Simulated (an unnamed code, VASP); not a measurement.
# Sb2Os (Pnnm): VASP beside the unnamed code, part 2 of 2

Aim: how closely do two programs agree when they are given the same cell, functional and k mesh? The cell is taken from a series of runs on this material, whose earlier steps may have relaxed, scaled, displaced or heated it; both programs get it as it stands.

VASP 6.6.1 and the unnamed code.

So far: Set-up; VASP: relaxation of cell and atoms, r2SCAN.

### 3. The unnamed code: relaxation of cell and atoms, r2SCAN

Level of this step: the unnamed code beside VASP: Kohn-Sham DFT, plane waves, r2SCAN (unnamed code).

The unnamed code runs on its default PAW (the set named soft_2) files.

The same cell, functional, mesh and smearing now go to the unnamed code.

Contents of input.yaml:

```yaml
crystal:
  lattice:
    - [5.9653936, 0.0, 0.0]
    - [0.0, 6.7235012, 0.0]
    - [0.0, 0.0, 3.2431178]
  atoms:
    - { symbol: Sb, position: [0.31814397, 0.85849703, 0.5] }
    - { symbol: Sb, position: [0.68185603, 0.14150297, 0.5] }
    - { symbol: Sb, position: [0.18185603, 0.35849703, 0.0] }
    - { symbol: Sb, position: [0.81814397, 0.64150297, 0.0] }
    - { symbol: Os, position: [0.5, 0.5, 0.5] }
    - { symbol: Os, position: [0.0, 0.0, 0.0] }
basis:
  ecutwfc: 500
  xc_grid: 2
hamiltonian:
  xc: r2scan
kpoints:
  mp_grid: { grid: [5, 4, 8] }
scf:
  occupations: { method: fermi_dirac, width: 0.01 }
  max_iter: 150
output:
  forces: true
  stress: true
relax:
  f_tol: 0.01
  max_steps: 60
  cell: {}
checkpoint:
  write: "../r2scan.run"
  compress: false
  write_wavefunctions: false
  write_every: 100000
```

Launch:

```console
$ dft run input.yaml --threads 1 --pin off --max-ram 2355MiB --backend cpu --events-out ev --progress --plain --runs-dir out
```

Numbers of over 12 decimals in the logs are rounded to 6 here.

What it wrote:

```text
Engine: dft, aarch64-unknown-linux-gnu
Pseudopotentials: kind: paw
Pseudopotential: Sb, paw, valence charge 15, recommended cutoff 500 eV (meta_gga), Sb.paw
Pseudopotential: Os, paw, valence charge 16, recommended cutoff 500 eV (meta_gga), Os.paw
Functional definition: r2SCAN
  parameter k0 = 0.174
  parameter k1 = 0.065
  parameter a1 = 4.9479
  exchange = r2scan_x(k0 = k0, k1 = k1, a1 = a1)
  correlation = r2scan_c
Crystal: 6 atoms, lattice volume = 130.076 Å³
Basis set: ecut = 500 eV, 3315 PW (Γ), exchange–correlation on 90×100×48 points (8 copies of the dense FFT grid, shifted against one another)
Bands: 56, of which v1, the nominal top of the filled ones, is band 46 counted from 1 (45 counted from 0)
Symmetry: 8 space group operations
Space group: Pnnm (ITA 58), of the structure as read, at distance tolerance 5.1e-5 Å
k-points: 45 of 160
Non-local potential: Sb, projectors of the file, l = 0: 2, l = 1: 2, l = 2: 2, l = 3: 2
Non-local potential: Os, projectors of the file, l = 0: 3, l = 1: 2, l = 2: 2, l = 3: 1
PAW form: soft (Blöchl's): semilocal exchange-correlation on the pseudo side does not see the compensation charge
PAW frozen core: Sb, regenerated for the run's functional (the file was generated under x = pbe(κ = 0.804, μ = 0.219515), c = pbe(β = 0.066725))
PAW frozen core: Os, regenerated for the run's functional (the file was generated under x = pbe(κ = 0.804, μ = 0.219515), c = pbe(β = 0.066725))
PAW one-centre angular grid: Sb, 590 points (default); XC on 160 Gauss nodes
PAW one-centre angular grid: Os, 590 points (default); XC on 160 Gauss nodes
Initial density: superposition of atomic densities (neutral atoms: chi_scale 0, normalization atom), corrected by the library's trained network
Initial wavefunctions: pseudopotential atomic-orbital guess
Functional: x = r2scan, c = r2scan; τ floored in thin density (d = 2e-4 eV/Å³)
SCF iter   1: F=—  HF=-48792.058978 eV  |F-HF|=—  |Δ(HF+E_count)|=         —  Δρ=9.10e-3  dr2=1.58e-1  dr2_τ=1.20e-1  ethr=1.77e-3  ⟨swp⟩=6.4  Hψ=9620  notcnv=0  defer=2
preconditioner: auto → Resta (q_TF=auto, 2.575 Å⁻¹)  ε∞=6.5  [insulator: Δε(μ)=0.533 eV  Ē_g=8.315 eV  σ=0.010 eV  W_gap=1.00  n_scr=38 (ndim 8)  ℏωp=19.5 eV  f_vac=0.000  D(μ)=0.00/eV (n_scr^D=0)  ε∞_Penn≈6.5]
SCF iter   2: F=—  HF=-48792.124165 eV  |F-HF|=—  |Δ(HF+E_count)|=   6.52e-2  Δρ=3.89e-3  dr2=9.85e-3  dr2_τ=9.95e-3  ethr=1.72e-4  ⟨swp⟩=2.0  Hψ=3874  notcnv=0  defer=140
SCF iter   3: F=—  HF=-48792.127374 eV  |F-HF|=—  |Δ(HF+E_count)|=   3.21e-3  Δρ=2.20e-3  dr2=3.23e-3  dr2_τ=2.76e-4  ethr=1.07e-5  ⟨swp⟩=2.0  Hψ=3396  notcnv=0  defer=95
automatic band count: iteration 3 solves 55 bands in place of 56: the levels show a gap, and the empty bands left out lie too high to hold charge; the band table lists the bands solved (type scf.n_extra_bands for more)
SCF iter   4: F=—  HF=-48792.128185 eV  |F-HF|=—  |Δ(HF+E_count)|=   8.11e-4  Δρ=9.62e-4  dr2=6.19e-4  dr2_τ=2.51e-5  ethr=3.51e-6  ⟨swp⟩=2.1  Hψ=2840  notcnv=0  defer=95
SCF iter   5: F=—  HF=-48792.128340 eV  |F-HF|=—  |Δ(HF+E_count)|=   1.55e-4  Δρ=1.78e-4  dr2=2.92e-5  dr2_τ=9.48e-7  ethr=6.73e-7  ⟨swp⟩=2.0  Hψ=3435  notcnv=0  defer=95
SCF iter   6: F=—  HF=-48792.128359 eV  |F-HF|=—  |Δ(HF+E_count)|=   1.84e-5  Δρ=2.82e-5  dr2=1.20e-6  dr2_τ=4.68e-8  ethr=3.18e-8  ⟨swp⟩=2.0  Hψ=3183  notcnv=0  defer=95
SCF iter   7: F=-48792.128359 eV  HF=-48792.128359 eV  |F-HF|=6.24e-9  |Δ(HF+E_count)|=   4.83e-7  Δρ=3.53e-6  dr2=2.21e-8  dr2_τ=7.30e-10  ethr=1.09e-10  ⟨swp⟩=3.1  Hψ=9626  notcnv=0
SCF 1 converged in 7 iterations: F = -48792.128359 eV  dr2 = 2.21e-8
  greatest PAW one-centre occupation: 1.000 electrons in one spin orbital (limit 2), on the Os atom at site 5 (counted from 0), in its partial waves of l = 0
relax step   1: F+E_penalty+E_count = -48792.12835903 eV  Δ(F+E_penalty+E_count) = +0.000e0 eV  max|allowed force component| = 3.788e-2 eV/Å  Δτ_max = 0.0000 Å  P = -0.010 GPa  Ω = 130.076 Å³  (7 SCF iters, dr2 threshold 1.00e-7 eV, accepted)
[...]
relax step   2: F+E_penalty+E_count = -48792.12637324 eV  Δ(F+E_penalty+E_count) = +1.986e-3 eV  max|allowed force component| = 1.125e-1 eV/Å  Δτ_max = 0.0110 Å  P = +0.085 GPa  Ω = 129.991 Å³  energy of the carried Pulay correction = +2.045e-5 eV  (6 SCF iters, dr2 threshold 8.97e-8 eV, rejected (line search))
[...]
relax step   3: F+E_penalty+E_count = -48792.12856371 eV  Δ(F+E_penalty+E_count) = -2.047e-4 eV  max|allowed force component| = 2.278e-3 eV/Å  Δτ_max = 0.0025 Å  P = +0.006 GPa  Ω = 130.058 Å³  energy of the carried Pulay correction = +4.330e-6 eV  (8 SCF iters, accepted)
[...]
relax step   4: F+E_penalty+E_count = -48792.12855727 eV  Δ(F+E_penalty+E_count) = +6.432e-6 eV  max|allowed force component| = 2.276e-3 eV/Å  Δτ_max = 0.0000 Å  P = +0.006 GPa  Ω = 130.058 Å³  stress off target by 1.49e-2 GPa  SCF on the basis re-selected at this cell (its energy is not comparable with the rows above)  (3 SCF iters)
basis re-selected at this cell: Δ(F+E_penalty+E_count) = +6.432e-6 eV, ΔP = -0.000 GPa vs the last step (what re-selecting the basis moved, of the pressure what is left beyond the Pulay correction that the steps carried, after the strain that the cell walked since its last selection, with what the two solves' SCF thresholds leave and, on support functions, any second-order correction that the steps lacked; it is no m [...]
SCF converged after 3 iterations
Free energy (F): -48792.128557 eV
Harris-Foulkes:  -48792.128557 eV  (|F-HF|=4.37e-11)
Internal energy: -48792.128557 eV  (E = F + TS)
E sigma→0 (E₀):  -48792.128557 eV
Fermi energy:    14.675286 eV
--- Per-component energies (eV) ---
  E_band       = -901.246355
  E_kinetic    = 1962.305954
  E_local      = -8129.820610  (includes V_loc(G=0)·N_el)
  E_nonlocal   = 1456.453847
  E_hartree    = 3632.351654
  E_xc         = -1017.355717
  E_vxc        = -1041.849504  (∫ρ·V_xc dr)
  E_paw        = -36495.639378  (= ΣΔE_a)
  E_vpaw       = -2477.221466  (= ΣTr[D̂ρ^β])
  E_aug_tail   = -0.000294  (compensation charges beyond the density's cutoff)
  E_vtau       = 64.182633  (kinetic-family band-sum trace: ∫τ·v_τ [+ j·A + Jᵃ·Aᵃ] dr)
  E_ewald      = -10201.678135
  E_core_change = 1.254122  (= ΣΔE_core)
  E_smearing   = -0.000000  (= −TS)
  E_closure    = 0.000000  (closes the sum)
  Σ components = -48792.128557   (vs F -48792.128557, Δ=0.00e0)
--- Forces (eV/Å), atoms counted from 1 ---
  atom   1  Sb    -0.00227627    -0.00003975     0.00000000
  atom   2  Sb     0.00227627     0.00003975    -0.00000000
  atom   3  Sb     0.00227627    -0.00003975    -0.00000000
  atom   4  Sb    -0.00227627     0.00003975     0.00000000
  atom   5  Os     0.00000000    -0.00000000     0.00000000
  atom   6  Os     0.00000000    -0.00000000    -0.00000000
  max |Σ_I F_I| component: 3.47e-18 eV/Å
--- Stress (GPa, compression-positive) ---
        0.001592       0.000000       0.000000
        0.000000       0.000059       0.000000
        0.000000       0.000000       0.014852
  P = ⅓ Tr σ = 0.0055 GPa (0.055 kbar)
--- Relaxed structure (3 steps of the walk, 2 accepted, 1 SCFs on fresh bases) ---
  F+E_penalty+E_count = -48792.12855727 eV   max|allowed force component| = 2.276e-3 eV/Å   (the final SCF, on the basis selected at the relaxed cell)
  cell:  # Å, volume = 130.0581 Å³
    - [5.967082, 0, 0]
    - [0, 6.722957, 0]
    - [0, 0, 3.242014]
  atoms:
    - { symbol: Sb, position: [0.318119, 0.858874, 0.5] }
    - { symbol: Sb, position: [0.681881, 0.141126, 0.5] }
    - { symbol: Sb, position: [0.181881, 0.358874, 0] }
    - { symbol: Sb, position: [0.818119, 0.641126, 0] }
    - { symbol: Os, position: [0.5, 0.500000, 0.5] }
    - { symbol: Os, position: [0, 0, 0] }
```

It took 5.2 min on 1 thread of Arm Neoverse N1, shared host.

In the SCF lines HF is the Harris–Foulkes energy and dr2 the Hartree energy of the density residual, in eV; the loop may stop once dr2 is under the threshold and the program's other checks hold. Hψ counts applications of the Hamiltonian.

### 4. Side by side

Known differences besides the potentials themselves: VASP keeps PBE cores, the unnamed code makes them for the functional; the data sets hold 92 valence electrons in the unnamed code (on its default PAW (the set named soft_2) files) and 36 in VASP; the cutoff is 500 eV in the unnamed code and 660 eV in VASP; the unnamed code adds a Pulay correction to the stress that steers its cell, VASP none. Total energies have different zeros and are not compared.

The two programs side by side:

```tsv
quantity	unnamed code	VASP	difference
volume (Å³)	130.06	130.05	+0.01 %
edge a after relaxation, in the typed setting (Å)	5.967	5.967	+0.01 %
edge b after relaxation, in the typed setting (Å)	6.723	6.723	+0.01 %
edge c after relaxation, in the typed setting (Å)	3.242	3.242	-0.01 %
```

### 5. What came out

```
difference in volume (relaxation of cell and atoms, r2SCAN) : 0.0088 %
```

The difference in volume is 0.0088 % (relaxation of cell and atoms, r2SCAN), within the 1.2 % picked in this series as the mark of a large difference, as far as the stopping tolerances let one tell. The data sets hold unlike numbers of valence electrons (92 in the unnamed code and 36 in VASP), so part of the differences may come from the potentials. How closely two codes agree says nothing of how well the functional describes the real material.

[Lines on the potential files, build, host, timing and source positions are cut from VASP's logs without a mark.]

[Logs are printed without paths, hosts, clocks, repeated set-up lines and the standing remarks that a program may print on its own settings, such as how far it seeks lower states.]

[Hosts, paths, dates, database ids (printed as entryN), source tags and the programs' standing remarks are cut or masked in the printed files.]

[VASP runs that did not converge can be left out without a line of their own.]
